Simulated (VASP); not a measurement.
# BW2 (I4/mcm) in VASP: notebook

Runs on BW2. Level: PBEsol. Tasks: single point.

Program: VASP 6.6.1. These are calculated values, not measurements. Logs are shortened: lines on timing, memory, paths and dates and some standing lists are left out, and cuts for length are marked.

## (1) The cell of the first run

The structure is tetragonal, space group I4/mcm (No. 140). Conventional cell: a = 5.653 Å, b = 5.653 Å, c = 4.774 Å, α = 90.00°, β = 90.00°, γ = 90.00°. Within 3.2 Å of B (site symmetry 422) lie 2 B at 2.39 Å and 8 W at 2.41 Å. W (site symmetry m2m) has 4 B at 2.41 Å and 11 W at 2.71 to 3.06 Å within 3.2 Å.

## (2) Single point, PBEsol (12.72 Å³/atom)

INCAR reads:

```
SYSTEM = BW2
ALGO = Normal ; EDIFF = 1E-6
ENCUT = 500 ; GGA = PS
GGA_COMPAT = .False. ; ISIF = 2
ISMEAR = 0 ; LASPH = .True.
LCHARG = .False. ; LREAL = .False.
LWAVE = .False. ; NBANDS = 40
NELM = 120 ; PREC = Accurate
SIGMA = 0.15
```

KPOINTS reads:

```
k-points
0
Gamma
  12 12 12
  0 0 0
```

POSCAR reads:

```
BW2
1.0
   -2.8267064386      2.8267064386      2.3871535874
    2.8267064386     -2.8267064386      2.3871535874
    2.8267064386      2.8267064386     -2.3871535874
B W
2 4
Direct
    0.2500000000      0.2500000000      0.0000000000
    0.7500000000      0.7500000000      0.0000000000
    0.6699250788      0.1699250788      0.8398501576
    0.1699250788      0.3300749212      0.5000000000
    0.3300749212      0.8300749212      0.1601498424
    0.8300749212      0.6699250788      0.5000000000
```

Potentials or basis: VASP PAW PBE potentials, release 64 (B, W_sv).

The run is started by

```console
cat potpaw_PBE.64/B/POTCAR potpaw_PBE.64/W_sv/POTCAR > POTCAR
mpirun -np 1 vasp_std > vasp.out
```

OUTCAR:

```text
SYSTEM = BW2
   EDIFF = 1E-6
   ENCUT = 500
   GGA = PS
   ISIF = 2
   ISMEAR = 0
   LASPH = .True.
   LREAL = .False.
   NELM = 120
   PREC = Accurate

 ion  position               nearest neighbor table
   1  0.250  0.250  0.000-   5 2.41   3 2.41   3 2.41   4 2.41   5 2.41   4 2.41   6 2.41   6 2.41

   2  0.750  0.750  0.000-   5 2.41   3 2.41   3 2.41   5 2.41   6 2.41   6 2.41   4 2.41   4 2.41

   3  0.670  0.170  0.840-   1 2.41   2 2.41   1 2.41   2 2.41   5 2.71   5 2.71   5 2.72   4 2.97
                             6 2.97   6 2.97   4 2.97   6 3.06   4 3.06   4 3.06   6 3.06
   4  0.170  0.330  0.500-   2 2.41   1 2.41   1 2.41   2 2.41   6 2.71   6 2.71   6 2.72   5 2.97
                             5 2.97   3 2.97   3 2.97   3 3.06   3 3.06   5 3.06   5 3.06
   5  0.330  0.830  0.160-   1 2.41   2 2.41   1 2.41   2 2.41   3 2.71   3 2.71   3 2.72   4 2.97
                             6 2.97   6 2.97   4 2.97   4 3.06   6 3.06   4 3.06   6 3.06
   6  0.830  0.670  0.500-   1 2.41   2 2.41   2 2.41   1 2.41   4 2.71   4 2.71   4 2.72   3 2.97
                             5 2.97   5 2.97   3 2.97   3 3.06   3 3.06   5 3.06   5 3.06

  LATTYP: Found a body centered tetragonal cell.
 ALAT       =     5.6534128772
 C/A-ratio  =     0.8445000000

  Lattice vectors:

 A1 = (  -2.8267064386,   2.8267064386,   2.3871535874)
 A2 = (   2.8267064386,  -2.8267064386,   2.3871535874)
 A3 = (   2.8267064386,   2.8267064386,  -2.3871535874)

Analysis of symmetry for initial positions (statically):
=====================================================================
 Subroutine PRICEL returns:
 Original cell was already a primitive cell.

 Routine SETGRP: Setting up the symmetry group for a
 body centered tetragonal supercell.

 Subroutine GETGRP returns: Found 16 space group operations
 (whereof  8 operations were pure point group operations)
 out of a pool of 16 trial point group operations.

The static configuration has the point symmetry C_4h.
 The point group associated with its full space group is D_4h.

Analysis of symmetry for dynamics (positions and initial velocities):
=====================================================================
 Subroutine PRICEL returns:
 Original cell was already a primitive cell.

 Routine SETGRP: Setting up the symmetry group for a
 body centered tetragonal supercell.

 Subroutine GETGRP returns: Found 16 space group operations
 (whereof  8 operations were pure point group operations)
 out of a pool of 16 trial point group operations.

The dynamic configuration has the point symmetry C_4h.
[... 113 lines left out ...]
   NFREE  =      0    steps in history (QN), initial steepest desc. (CG)
   ISIF   =      2    stress and relaxation
   ISYM   =      2    0-nonsym 1-usesym 2-fastsym
   POTIM  = 0.5000    time-step for ionic-motion
   TEBEG  =    0.0;   TEEND  =   0.0 temperature during run
   PSTRESS=    0.0 pullay stress
   NELECT =      62.0000    total number of electrons
   NUPDOWN=      -1.0000    fix difference up-down
   EMIN   =  10.00;   EMAX   =-10.00  energy-range for DOS
   EFERMI =   0.00;   METHOD = LEGACY
   ISMEAR =     0;   SIGMA  =   0.15  broadening in eV -4-tet -1-fermi 0-gaus
   EFERMI_NEDOS =   21; number of points for ismear=-14 and -15
   IALGO  =     38    algorithm
   IMIX   =      4    mixing-type and parameters
     AMIX     =   0.40;   BMIX     =  1.00
     AMIX_MAG =   1.60;   BMIX_MAG =  1.00
  volume/ion in A,a.u.               =      12.72        85.81
  Fermi-wavevector in a.u.,A,eV,Ry     =   1.527700  2.886935 31.754201  2.333868
  Thomas-Fermi vector in A             =   2.635560
   LORBIT       =      0    0 simple, 1 ext, 2 COOP (PROOUT), +10 PAW based schemes
   GGA     = PS    functional components
   LHFCALC =     F    Hartree Fock is set to
   AEXX    =    0.0000 exact exchange contribution
   IVDW    =     0    specifies the selected vdW correction
   LEPSILON=     F    determine dielectric tensor
   LRPA    =     F    only Hartree local field effects (RPA)
 non-spin polarized calculation
 Gauss-broadening in eV      SIGMA  =   0.15
  energy-cutoff  :      500.00
  volume of cell :       76.30
 maximum number of plane-waves:      1970
 NGX is ok and might be reduce to    36
   NGX = 17   NGY = 17   NGZ = 17

 number of electron      62.0000001 magnetization

 Free energy of the ion-electron system (eV)
  ---------------------------------------------------
  ext. energy  EPLUGINS =         0.00000000
  ---------------------------------------------------
  free energy    TOTEN  =       -70.94128208 eV

  energy without entropy =      -70.90158695  energy(sigma->0) =      -70.92143451

 E-fermi :  10.8411     XC(G=0): -13.5736

 val. band max:       10.8341751617   @ k =  -0.4167   0.5000   0.0833
 cond. band min:      10.8432489555   @ k =  -0.3333  -0.3333   0.2500
 fundamental gap:      0.0090737938
 Fermi energy:        10.8410896938

 k-point     1 :       0.0000    0.0000    0.0000
  band No.  band energies     occupation
      1     -63.3530      2.00000
      2     -63.2826      2.00000
      3     -63.2172      2.00000
      4     -63.2172      2.00000
      5     -27.8460      2.00000
      6     -27.8460      2.00000
[... 1021 lines left out ...]
     39      14.8452      0.00000
     40      15.2286      0.00000

 [... further k-points ...]

------------------------ aborting loop because EDIFF is reached ----------------------------------------

  FORCE on cell =-STRESS in cart. coord.  units (eV):
  Direction    XX          YY          ZZ          XY          YZ          ZX
  --------------------------------------------------------------------------------------
  -------------------------------------------------------------------------------------
  Total       -7.4138325     -7.4138325     -5.4488154      0.0000000      0.0000000      0.0000000
  in kB     -155.6867238   -155.6867238   -114.4223613      0.0000000      0.0000000      0.0000000
  external PRESSURE =    -141.9319363 kB  Pullay stress =       0.0000000 kB

 VOLUME and BASIS-vectors are now :
 -----------------------------------------------------------------------------
  energy-cutoff  :      500.00
  volume of cell :       76.30
      direct lattice vectors                 reciprocal lattice vectors
    -2.826706439  2.826706439  2.387153587     0.000000000  0.176884304  0.209454474
     2.826706439 -2.826706439  2.387153587     0.176884304  0.000000000  0.209454474
     2.826706439  2.826706439 -2.387153587     0.176884304  0.176884304  0.000000000

 POSITION                                       TOTAL-FORCE (eV/Angst)
 -----------------------------------------------------------------------------------
      0.00000      0.00000      1.19358         0.000000     -0.000000      0.000000
      0.00000      0.00000      3.58073         0.000000     -0.000000      0.000000
      0.96066      3.78736      0.00000         0.013046      0.013046     -0.000000
      1.86605      0.96066      0.00000        -0.013046      0.013046     -0.000000
      1.86605     -0.96066      2.38715        -0.013046     -0.013046      0.000000
      0.96066      1.86605      2.38715         0.013046     -0.013046     -0.000000
 -----------------------------------------------------------------------------------
    total drift:                                0.000000      0.000000     -0.000000

  FREE ENERGIE OF THE ION-ELECTRON SYSTEM (eV)
  ---------------------------------------------------
  free  energy   TOTEN  =       -70.9412820758 eV

  energy  without entropy=      -70.9015869450  energy(sigma->0) =      -70.92143451
```

stdout:

```text
POSCAR found type information on POSCAR B W
 POSCAR found :  2 types and       6 ions
 scaLAPACK will be used
 -----------------------------------------------------------------------------
|                                                                             |
|                                                                             |
|     You enforced a specific xc type in the INCAR file but a different       |
|     I HOPE YOU KNOW WHAT YOU ARE DOING!                                     |
|                                                                             |
 -----------------------------------------------------------------------------

 LDA part: xc-table for (Slater+PW92), standard interpolation
 POSCAR, INCAR and KPOINTS ok, starting setup
 FFT: planning ... GRIDC
 FFT: planning ... GRID_SOFT
 FFT: planning ... GRID
 WAVECAR not read
 entering main loop
```

It took 5.5 min on 1 thread of Oxide Virtual Turin-like, shared host; peak memory 0.42 GiB.

What came out:

```
Free energy            : -70.9413 eV
Pressure               : -14.2 GPa
Largest force          : 0.018 eV/Å
Band gap on the k mesh : zero (bands 31 and 32 overlap by 1.00 eV)
```

Forces in eV/Å, atoms in the order of the input:
```
B    0.000  0.000  0.000
B    0.000  0.000  0.000
W    0.013  0.013  0.000
W   -0.013  0.013  0.000
W   -0.013 -0.013  0.000
W    0.013 -0.013  0.000
```

Levels at points of the mesh, in eV from the Fermi level:
| k point | band 29 | band 30 | band 31 | band 32 | band 33 | band 34 |
| --- | --- | --- | --- | --- | --- | --- |
| (0.00, 0.00, 0.00) | -1.33 | -1.10 | 0.07 | 0.67 | 0.67 | 1.28 |
| (0.50, 0.00, 0.00) | -1.72 | -1.72 | 0.31 | 0.31 | 1.86 | 1.86 |
| (0.50, 0.50, 0.00) | -1.11 | -0.57 | -0.45 | 0.29 | 0.33 | 0.72 |
| (0.50, 0.50, 0.50) | -1.83 | -1.81 | -1.04 | 0.10 | 0.10 | 0.19 |

Caveat: the cell stands under tension; the PAW data sets were made with another functional, which shifts forces and pressure a little; spin-orbit coupling is left out, which moves the levels of the heavy elements.

## (3) Single point, PBEsol (12.72 Å³/atom)

INCAR reads:

```
SYSTEM = BW2
PREC = Accurate ; ENCUT = 500
EDIFF = 1E-6 ; ISMEAR = 0
SIGMA = 0.15 ; LREAL = .FALSE.
LASPH = .TRUE. ; NELM = 120
ALGO = Normal ; ISIF = 2
LWAVE = .FALSE. ; LCHARG = .TRUE.
GGA = PS ; LELF = .TRUE.
LVHAR = .TRUE. ; NBANDS = 40
GGA_COMPAT = .FALSE.
```

KPOINTS reads:

```
regular mesh
0
G
  12 12 12
  0 0 0
```

Edit POSCAR of step 2 so:

```diff
@@ -2,5 +2,5 @@
 1.0
-   -2.8267064386      2.8267064386      2.3871535874
-    2.8267064386     -2.8267064386      2.3871535874
-    2.8267064386      2.8267064386     -2.3871535874
+   -2.7375768256      2.7375768256      2.5451251748
+    2.7375768256     -2.7375768256      2.5451251748
+    2.7375768256      2.7375768256     -2.5451251748
 B W
```

Potentials or basis: VASP PAW PBE potentials, release 64 (B, W_sv).

The run is started by

```console
cat potpaw_PBE.64/B/POTCAR potpaw_PBE.64/W_sv/POTCAR > POTCAR
mpirun -np 1 vasp_std > vasp.out
```

OUTCAR:

```text
SYSTEM = BW2
   PREC = Accurate
   ENCUT = 500
   EDIFF = 1E-6
   ISMEAR = 0
   LREAL = .FALSE.
   LASPH = .TRUE.
   NELM = 120
   ISIF = 2
   GGA = PS

 ion  position               nearest neighbor table
   1  0.250  0.250  0.000-   6 2.40   5 2.40   3 2.40   4 2.40   5 2.40   4 2.40   6 2.40   3 2.40

   2  0.750  0.750  0.000-   5 2.40   4 2.40   3 2.40   5 2.40   6 2.40   6 2.40   3 2.40   4 2.40

   3  0.670  0.170  0.840-   1 2.40   2 2.40   1 2.40   2 2.40   5 2.63   5 2.83   5 2.83   4 2.87
                             6 2.87   6 2.87   4 2.87   6 3.15   4 3.15   4 3.15   6 3.15
[... 1249 lines left out ...]
  Total       -3.3854269     -3.3854269    -11.9200868      0.0000000      0.0000000      0.0000000
  in kB      -71.0922484    -71.0922484   -250.3157808      0.0000000      0.0000000      0.0000000
  external PRESSURE =    -130.8334259 kB  Pullay stress =       0.0000000 kB

 VOLUME and BASIS-vectors are now :
 -----------------------------------------------------------------------------
  energy-cutoff  :      500.00
  volume of cell :       76.30
      direct lattice vectors                 reciprocal lattice vectors
    -2.737576826  2.737576826  2.545125175     0.000000000  0.182643276  0.196453992
     2.737576826 -2.737576826  2.545125175     0.182643276  0.000000000  0.196453992
     2.737576826  2.737576826 -2.545125175     0.182643276  0.182643276  0.000000000

 POSITION                                       TOTAL-FORCE (eV/Angst)
 -----------------------------------------------------------------------------------
      0.00000      0.00000      1.27256         0.000000     -0.000000     -0.000000
      0.00000      0.00000      3.81769         0.000000     -0.000000     -0.000000
      0.93037      3.66794      0.00000         0.296696      0.296696      0.000000
      1.80721      0.93037      0.00000        -0.296696      0.296696     -0.000000
      1.80721     -0.93037      2.54513        -0.296696     -0.296696     -0.000000
      0.93037      1.80721      2.54513         0.296696     -0.296696      0.000000
 -----------------------------------------------------------------------------------
    total drift:                                0.000000      0.000000     -0.000000

  FREE ENERGIE OF THE ION-ELECTRON SYSTEM (eV)
  ---------------------------------------------------
  free  energy   TOTEN  =       -70.6937364073 eV

  energy  without entropy=      -70.6565093449  energy(sigma->0) =      -70.67512288
```

OSZICAR:

```text
N       E                     dE             d eps       ncg     rms          rms(c)
DAV:   1     0.751831830874E+03    0.75183E+03   -0.34841E+04 13040   0.174E+03
DAV:   2    -0.306363012219E+02   -0.78247E+03   -0.75846E+03 13248   0.553E+02
DAV:   3    -0.750346521225E+02   -0.44398E+02   -0.42069E+02 15808   0.124E+02
DAV:   4    -0.761907605078E+02   -0.11561E+01   -0.11370E+01 16024   0.183E+01
DAV:   5    -0.762110288277E+02   -0.20268E-01   -0.20252E-01 15040   0.243E+00    0.483E+01
DAV:   6    -0.710883583085E+02    0.51227E+01   -0.20505E+01 15928   0.219E+01    0.164E+01
DAV:   7    -0.707622339430E+02    0.32612E+00   -0.18461E+00 16464   0.663E+00    0.450E+00
DAV:   8    -0.707004621428E+02    0.61772E-01   -0.11802E-01 14912   0.172E+00    0.629E-01
DAV:   9    -0.706941580552E+02    0.63041E-02   -0.13732E-02 17440   0.731E-01    0.210E-01
DAV:  10    -0.706937499834E+02    0.40807E-03   -0.20604E-03 15472   0.310E-01    0.593E-02
DAV:  11    -0.706937394803E+02    0.10503E-04   -0.12268E-04 17256   0.829E-02    0.107E-02
DAV:  12    -0.706937367673E+02    0.27130E-05   -0.16130E-05 15936   0.276E-02    0.104E-02
DAV:  13    -0.706937364073E+02    0.36003E-06   -0.76725E-07  9720   0.723E-03
   1 F= -.70693736E+02 E0= -.70675123E+02  d E =-.372271E-01
```

stdout:

```text
POSCAR found type information on POSCAR B W
 POSCAR found :  2 types and       6 ions
 scaLAPACK will be used
 -----------------------------------------------------------------------------
|                                                                             |
|                                                                             |
|     You enforced a specific xc type in the INCAR file but a different       |
|     I HOPE YOU KNOW WHAT YOU ARE DOING!                                     |
|                                                                             |
 -----------------------------------------------------------------------------

 LDA part: xc-table for (Slater+PW92), standard interpolation
 POSCAR, INCAR and KPOINTS ok, starting setup
 FFT: planning ... GRIDC
 FFT: planning ... GRID_SOFT
 FFT: planning ... GRID
 WAVECAR not read
 entering main loop
```

It took 4.9 min on 1 thread of Oxide Virtual Turin-like, shared host; peak memory 0.42 GiB.

What came out:

```
Free energy            : -70.6937 eV
Pressure               : -13.1 GPa
Largest force          : 0.420 eV/Å
Band gap on the k mesh : zero (bands 31 and 32 overlap by 0.79 eV)
```

Forces on the atoms (eV/Å):
```
B    0.000  0.000  0.000
B    0.000  0.000  0.000
W    0.297  0.297  0.000
W   -0.297  0.297  0.000
W   -0.297 -0.297  0.000
W    0.297 -0.297  0.000
```

Stress tensor (GPa, compression positive):
```
 -7.11   0.00   0.00
  0.00  -7.11   0.00
  0.00   0.00 -25.03
```

Levels at points of the mesh, in eV from the Fermi level:
| k point | band 27 | band 28 | band 29 | band 30 | band 31 | band 32 | band 33 | band 34 | band 35 | band 36 |
| --- | --- | --- | --- | --- | --- | --- | --- | --- | --- | --- |
| (0.00, 0.00, 0.00) | -3.08 | -2.36 | -2.30 | -0.98 | -0.27 | 1.33 | 1.33 | 1.63 | 2.35 | 2.41 |
| (0.50, 0.00, 0.00) | -2.48 | -2.48 | -1.68 | -1.68 | 0.26 | 0.26 | 1.83 | 1.83 | 2.24 | 2.24 |
| (0.50, 0.50, 0.00) | -2.94 | -2.08 | -1.54 | -0.83 | 0.04 | 0.24 | 0.48 | 0.52 | 2.21 | 3.18 |
| (0.50, 0.50, 0.50) | -2.17 | -1.56 | -1.52 | -1.52 | -0.91 | -0.26 | -0.26 | 0.03 | 0.60 | 2.36 |

Caveat: the stress differs along the axes, from -25 to -7 GPa; the PAW data sets were made with another functional, which shifts forces and pressure a little; spin-orbit coupling is left out, which moves the levels of the heavy elements.

[end of part 1 of 2]

The gap in the log of VASP goes by the Fermi energy; the results here count the filled bands.